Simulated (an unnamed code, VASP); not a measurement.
# Cross-check of MgH2 (Pbcn) between VASP and the unnamed code

Wanted: the spread between two codes on one cell, functional and k mesh. The cell is taken from a series of runs on this material, whose earlier steps may have relaxed, scaled, displaced or heated it; both programs get it as it stands.

Calculated with the unnamed code; plane waves, with VASP 6.6.1 beside it; PBEsol.

### 1. Starting point

The structure is orthorhombic, space group Pbcn (No. 60). The conventional cell has a = 4.479 Å, b = 5.393 Å, c = 4.896 Å, α = 90.00°, β = 90.00°, γ = 90.00°. Mg has 6 H at 1.90 to 1.99 Å nearest. Nearest to H lie 3 Mg at 1.90 to 1.99 Å. Farther neighbours are not listed.

Structure file:

```xyz
12
Lattice="4.4791 0.0000 0.0000 0.0000 5.3926 0.0000 0.0000 0.0000 4.8955" Properties=species:S:1:pos:R:3 pbc="T T T"
Mg    2.2395    4.4841    3.6716
Mg    0.0000    3.6048    1.2239
Mg    2.2395    0.9085    1.2239
Mg    0.0000    1.7878    3.6716
H     3.2594    4.8052    2.0552
H     1.0199    3.2837    2.8403
H     3.4592    3.2837    4.5029
H     1.2197    4.8052    0.3926
H     3.2594    0.5874    4.5029
H     1.0199    2.1089    0.3926
H     3.4592    2.1089    2.0552
H     1.2197    0.5874    2.8403
```

### 2. VASP: relaxation of cell and atoms, PBEsol

The relaxed volume is the usual yardstick between codes: in a stiff, nearly cubic crystal its relative difference is about their pressure difference at one cell divided by the bulk modulus.

Lines of VASP's logs that name or quote its potential files are left out.

File INCAR:

```
SYSTEM = MgH2
PREC = Accurate
ENCUT = 600
EDIFF = 1E-07
NELM = 120
ISMEAR = 0
SIGMA = 0.01
LREAL = .FALSE.
ALGO = Normal
GGA = PS
NBANDS = 20
LORBIT = 11
LWAVE = .FALSE.
LCHARG = .FALSE.
ISIF = 3
IBRION = 2
NSW = 80
EDIFFG = -0.005
LASPH = .TRUE.
GGA_COMPAT = .FALSE.
NELMIN = 4
EFERMI = MIDGAP
KPAR = 2
```

File POSCAR:

```
MgH2
1.0
    4.4790720000      0.0000000000      0.0000000000
    0.0000000000      5.3926220000      0.0000000000
    0.0000000000      0.0000000000      4.8955040000
Mg H
4 8
Direct
    0.5000000000      0.8315275946      0.7500000000
    0.0000000000      0.6684724054      0.2500000000
    0.5000000000      0.1684724054      0.2500000000
    0.0000000000      0.3315275946      0.7500000000
    0.7276924774      0.8910687602      0.4198123421
    0.2276924774      0.6089312398      0.5801876579
    0.7723075226      0.6089312398      0.9198123421
    0.2723075226      0.8910687602      0.0801876579
    0.7276924774      0.1089312398      0.9198123421
    0.2276924774      0.3910687602      0.0801876579
    0.7723075226      0.3910687602      0.4198123421
    0.2723075226      0.1089312398      0.5801876579
```

File KPOINTS:

```
Automatic mesh
0
Gamma
6 5 6
0 0 0
```

The projector-augmented-wave data sets are Mg and H (PBE family, release 64).

Launch:

```sh
> mpirun -np 2 vasp_std
```

Numbers of over 12 decimals in the logs are rounded to 6 here.

Output:

```text
[banner, memory and clock lines left out]
running    2 mpi-ranks, on    1 nodes
 distrk:  each k-point on    1 cores,    2 groups
 distr:  one band on    1 cores,    1 groups

 POSCAR found type information on POSCAR MgH
 POSCAR found :  2 types and      12 ions
|                                                                             |
|               ----> ADVICE to this user running VASP <----                  |
|                                                                             |
|     You enforced a specific xc type in the INCAR file but a different       |
|     [... a line on the potential file left out ...]
|     I HOPE YOU KNOW WHAT YOU ARE DOING!                                     |
|                                                                             |

 LDA part: xc-table for (Slater+PW92), standard interpolation
 POSCAR, INCAR and KPOINTS ok, starting setup
 FFT: planning ... GRIDC
 FFT: planning ... GRID_SOFT
 FFT: planning ... GRID
 WAVECAR not read
 entering main loop
       N       E                     dE             d eps       ncg     rms          rms(c)
DAV:   1     0.520326796283E+01    0.52033E+01   -0.57121E+03  1920   0.693E+02
DAV:   2    -0.351721416824E+02   -0.40375E+02   -0.37381E+02  2392   0.102E+02
DAV:   3    -0.377794106211E+02   -0.26073E+01   -0.25910E+01  2500   0.232E+01
DAV:   4    -0.377961045378E+02   -0.16694E-01   -0.16690E-01  2268   0.199E+00
DAV:   5    -0.377962731253E+02   -0.16859E-03   -0.16859E-03  2204   0.218E-01    0.859E+00
DAV:   6    -0.361014971782E+02    0.16948E+01   -0.81513E-01  2180   0.380E+00    0.442E+00
DAV:   7    -0.354971641783E+02    0.60433E+00   -0.11804E+00  2116   0.473E+00    0.648E-01
DAV:   8    -0.355070093355E+02   -0.98452E-02   -0.32261E-02  2148   0.834E-01    0.155E-01
DAV:   9    -0.355062841876E+02    0.72515E-03   -0.94278E-04  2396   0.142E-01    0.234E-02
DAV:  10    -0.355063089799E+02   -0.24792E-04   -0.91726E-05  2196   0.435E-02    0.204E-02
DAV:  11    -0.355063022406E+02    0.67392E-05   -0.12102E-05  2196   0.137E-02    0.149E-03
DAV:  12    -0.355063023383E+02   -0.97667E-07   -0.57551E-07  2116   0.366E-03
   1 F= -.35506302E+02 E0= -.35506302E+02  d E =-.355063E+02
[... from here on, the cycles between the ionic steps are left out ...]
   2 F= -.35506580E+02 E0= -.35506580E+02  d E =-.277447E-03
   3 F= -.35507178E+02 E0= -.35507178E+02  d E =-.875555E-03
   4 F= -.35507310E+02 E0= -.35507310E+02  d E =-.100745E-02
   5 F= -.35507428E+02 E0= -.35507428E+02  d E =-.112560E-02
   6 F= -.35507728E+02 E0= -.35507728E+02  d E =-.299836E-03
   7 F= -.35508078E+02 E0= -.35508078E+02  d E =-.650083E-03
   8 F= -.35508094E+02 E0= -.35508094E+02  d E =-.665617E-03
   9 F= -.35508203E+02 E0= -.35508203E+02  d E =-.109452E-03
 trial-energy change:   -0.000109  1 .order   -0.000109   -0.000129   -0.000089
 step:   5.7927(harm=  5.7927)  dis= 0.00296  next Energy=   -35.508301 (dE=-0.208E-03)
 bond charge predicted
       N       E                     dE             d eps       ncg     rms          rms(c)
DAV:   1    -0.355083154059E+02   -0.11240E-03   -0.19639E-02  2056   0.803E-01    0.396E-02
DAV:   2    -0.355083112415E+02    0.41644E-05   -0.15059E-04  2132   0.648E-02    0.237E-02
DAV:   3    -0.355083023938E+02    0.88477E-05   -0.97190E-06  2284   0.133E-02    0.131E-03
DAV:   4    -0.355083024325E+02   -0.38669E-07   -0.21699E-07  2172   0.234E-03
  10 F= -.35508302E+02 E0= -.35508302E+02  d E =-.208876E-03
 curvature:  -4.31 expect dE=-0.639E-04 dE for cont linesearch -0.274E-09
 trial: gam= 0.20010 g(F)=  0.361E-05 g(S)=  0.112E-04 ort = 0.824E-07 (trialstep = 0.260E+01)
 search vector abs. value=  0.191E-04
 reached required accuracy - stopping structural energy minimisation
```

Parts of OUTCAR (step 2):

```text
ion  position               nearest neighbor table
   1  0.500  0.832  0.750-   6 1.90   7 1.90   5 1.94   8 1.94   9 1.99  12 1.99   3 3.05   3 3.05
                             2 3.43   2 3.43   2 3.43   2 3.43   4 3.51   4 3.51   4 3.51   4 3.51
   2  0.000  0.668  0.250-   5 1.90   8 1.90   7 1.94   6 1.94  10 1.99  11 1.99   4 3.05   4 3.05
                             1 3.43   1 3.43   1 3.43   1 3.43   3 3.51   3 3.51   3 3.51   3 3.51
   3  0.500  0.168  0.250-  10 1.90  11 1.90   9 1.94  12 1.94   5 1.99   8 1.99   1 3.05   1 3.05
                             4 3.43   4 3.43   4 3.43   4 3.43   2 3.51   2 3.51   2 3.51   2 3.51
   4  0.000  0.332  0.750-   9 1.90  12 1.90  11 1.94  10 1.94   6 1.99   7 1.99   2 3.05   2 3.05
                             3 3.43   3 3.43   3 3.43   3 3.43   1 3.51   1 3.51   1 3.51   1 3.51
   5  0.728  0.891  0.420-   2 1.90   1 1.94   3 1.99
   6  0.228  0.609  0.580-   1 1.90   2 1.94   4 1.99
   7  0.772  0.609  0.920-   1 1.90   2 1.94   4 1.99
   8  0.272  0.891  0.080-   2 1.90   1 1.94   3 1.99
   9  0.728  0.109  0.920-   4 1.90   3 1.94   1 1.99
  10  0.228  0.391  0.080-   3 1.90   4 1.94   2 1.99
  11  0.772  0.391  0.420-   3 1.90   4 1.94   2 1.99
  12  0.272  0.109  0.580-   4 1.90   3 1.94   1 1.99

  LATTYP: Found a simple orthorhombic cell.
 ALAT       =     4.4790720000
 B/A-ratio  =     1.0929728301
 C/A-ratio  =     1.2039596595

 Subroutine GETGRP returns: Found  8 space group operations
 (whereof  2 operations were pure point group operations)

The static configuration has the point symmetry S_2 .
 The point group associated with its full space group is D_2h.

 Found     48 irreducible k-points:

   k-points           NKPTS =     48   k-points in BZ     NKDIM =     48   number of bands    NBANDS=     20

   dimension x,y,z NGX =    36 NGY =   48 NGZ =   40
   dimension x,y,z NGXF=    72 NGYF=   96 NGZF=   80

   ENCUT  =  600.0 eV  44.10 Ry    6.64 a.u.   8.95 10.77  9.78*2*pi/ulx,y,z

   NELECT =      16.0000    total number of electrons

 k-points in reciprocal lattice and weights: Automatic mesh
   0.00000000  0.00000000  0.00000000       0.006
   0.16666667  0.00000000  0.00000000       0.011
   0.33333333  0.00000000  0.00000000       0.011
   0.50000000  0.00000000  0.00000000       0.006
   0.00000000  0.20000000  0.00000000       0.011
   0.16666667  0.20000000  0.00000000       0.022
   0.33333333  0.20000000  0.00000000       0.022
   0.50000000  0.20000000  0.00000000       0.011
   0.00000000  0.40000000  0.00000000       0.011
[...]
0.33333333  0.40000000  0.50000000       0.022
   0.50000000  0.40000000  0.50000000       0.011

 average (electrostatic) potential at core
       1 -39.4685       2 -39.4685       3 -39.4685       4 -39.4685       5 -33.7130
       6 -33.7130       7 -33.7130       8 -33.7130       9 -33.7130      10 -33.7130
      11 -33.7130      12 -33.7130

 E-fermi :   1.5411

 k-point     1 :       0.0000    0.0000    0.0000
  band No.  band energies     occupation
    ...
      4      -2.3380      2.00000
      5      -2.1095      2.00000
      6      -1.0808      2.00000
      7      -0.4215      2.00000
      8      -0.1675      2.00000
      9       3.3637      0.00000
     10       4.0910      0.00000
     11       5.4778      0.00000
     12       6.1957      0.00000
     13       6.2895      0.00000
    ...

 k-point     2 :       0.1667    0.0000    0.0000
  band No.  band energies     occupation
    ...
      4      -2.5594      2.00000
      5      -2.1976      2.00000
      6      -1.1218      2.00000
      7      -0.4991      2.00000
      8      -0.4107      2.00000
      9       3.6716      0.00000
     10       4.3879      0.00000
     11       5.5052      0.00000
     12       5.6136      0.00000
     13       5.6334      0.00000
    ...

 k-point     3 :       0.3333    0.0000    0.0000
  band No.  band energies     occupation
    ...
      4      -2.2771      2.00000
      5      -1.8050      2.00000
      6      -1.3398      2.00000
      7      -1.0432      2.00000
      8      -0.7724      2.00000
      9       3.2496      0.00000
     10       4.5144      0.00000
     11       5.0863      0.00000
     12       5.4096      0.00000
     13       5.5230      0.00000
    ...

  Total        0.0294413     -0.0096042      0.0427817      0.0000000      0.0000000      0.0000000
  in kB        0.4003766     -0.1306083      0.5817943      0.0000000      0.0000000      0.0000000
  external PRESSURE =       0.2838542 kB  Pullay stress =       0.0000000 kB

  energy-cutoff  :      600.00
  volume of cell :      117.81
      direct lattice vectors                 reciprocal lattice vectors
     4.466817397  0.000000000  0.000000000     0.223873042  0.000000000  0.000000000
     0.000000000  5.393735799  0.000000000     0.000000000  0.185400256  0.000000000
    -0.000000000  0.000000000  4.890025439    -0.000000000  0.000000000  0.204497914

 POSITION                                       TOTAL-FORCE (eV/Angst)
 -----------------------------------------------------------------------------------
      2.23341      4.48097      3.66752         0.000000     -0.003215      0.000000
      4.46682      3.60963      1.22251        -0.000000      0.003215      0.000000
      2.23341      0.91277      1.22251        -0.000000      0.003215      0.000000
      4.46682      1.78410      3.66752         0.000000     -0.003215      0.000000
      3.26099      4.82155      2.05830        -0.001019      0.000614      0.001662
      1.02758      3.26906      2.83173        -0.001019     -0.000614     -0.001662
      3.43924      3.26906      4.50331         0.001019     -0.000614      0.001662
      1.20583      4.82155      0.38672         0.001019      0.000614     -0.001662
      3.26099      0.57219      4.50331        -0.001019     -0.000614      0.001662
      1.02758      2.12468      0.38672        -0.001019      0.000614     -0.001662
      3.43924      2.12468      2.05830         0.001019      0.000614      0.001662
      1.20583      0.57219      2.83173         0.001019     -0.000614     -0.001662
 -----------------------------------------------------------------------------------
    total drift:                               -0.000000      0.000000     -0.000000

  FREE ENERGIE OF THE ION-ELECTRON SYSTEM (eV)
  ---------------------------------------------------
  free  energy   TOTEN  =       -35.5083024325 eV

  energy  without entropy=      -35.5083024325  energy(sigma->0) =      -35.50830243

 reached required accuracy - stopping structural energy minimisation

 total charge
# of ion       s       p       d       tot
------------------------------------------
    1        0.156   0.153   0.041   0.350
    2        0.156   0.153   0.041   0.350
    3        0.156   0.153   0.041   0.350
    4        0.156   0.153   0.041   0.350
    5        0.558   0.002   0.000   0.561
    6        0.558   0.002   0.000   0.561
    7        0.558   0.002   0.000   0.561
    8        0.558   0.002   0.000   0.561
    9        0.558   0.002   0.000   0.561
   10        0.558   0.002   0.000   0.561
   11        0.558   0.002   0.000   0.561
   12        0.558   0.002   0.000   0.561
--------------------------------------------------
tot          5.090   0.633   0.163   5.886

[... 3 further parts left out ...]
```

CONTCAR:

```
MgH2
   1.00000000000000
     4.4668173971035223    0.0000000000000000    0.0000000000000000
     0.0000000000000000    5.3937357989333554    0.0000000000000000
    -0.0000000000000000    0.0000000000000000    4.8900254394801435
  Mg              H
     4     8
Direct
     0.5000000000000000    0.8307729963268210    0.7500000000000000
     1.0000000000000000    0.6692270036731790    0.2500000000000000
     0.5000000000000000    0.1692270036731790    0.2500000000000000
     1.0000000000000000    0.3307729963268211    0.7500000000000000
     0.7300471882484421    0.8939162909105458    0.4209175786539125
     0.2300471882484420    0.6060837090894542    0.5790824213460875
     0.7699528117515579    0.6060837090894542    0.9209175786539125
     0.2699528117515581    0.8939162909105458    0.0790824213460875
     0.7300471882484421    0.1060837090894541    0.9209175786539125
     0.2300471882484420    0.3939162909105459    0.0790824213460875
     0.7699528117515579    0.3939162909105459    0.4209175786539125
     0.2699528117515581    0.1060837090894541    0.5790824213460875
```

The run keeps the 8 symmetry operations of its start, so it cannot find a distortion of lower symmetry.

(Part 1 of 2 ends here.)

[Lines on the potential files, build, host, timing and source positions are cut from VASP's logs without a mark.]

[Logs are printed without paths, hosts, clocks, repeated set-up lines and the standing remarks that a program may print on its own settings, such as how far it seeks lower states.]

[Hosts, paths, dates, database ids (printed as entryN), source tags and the programs' standing remarks are cut or masked in the printed files.]

[VASP runs that did not converge can be left out without a line of their own.]
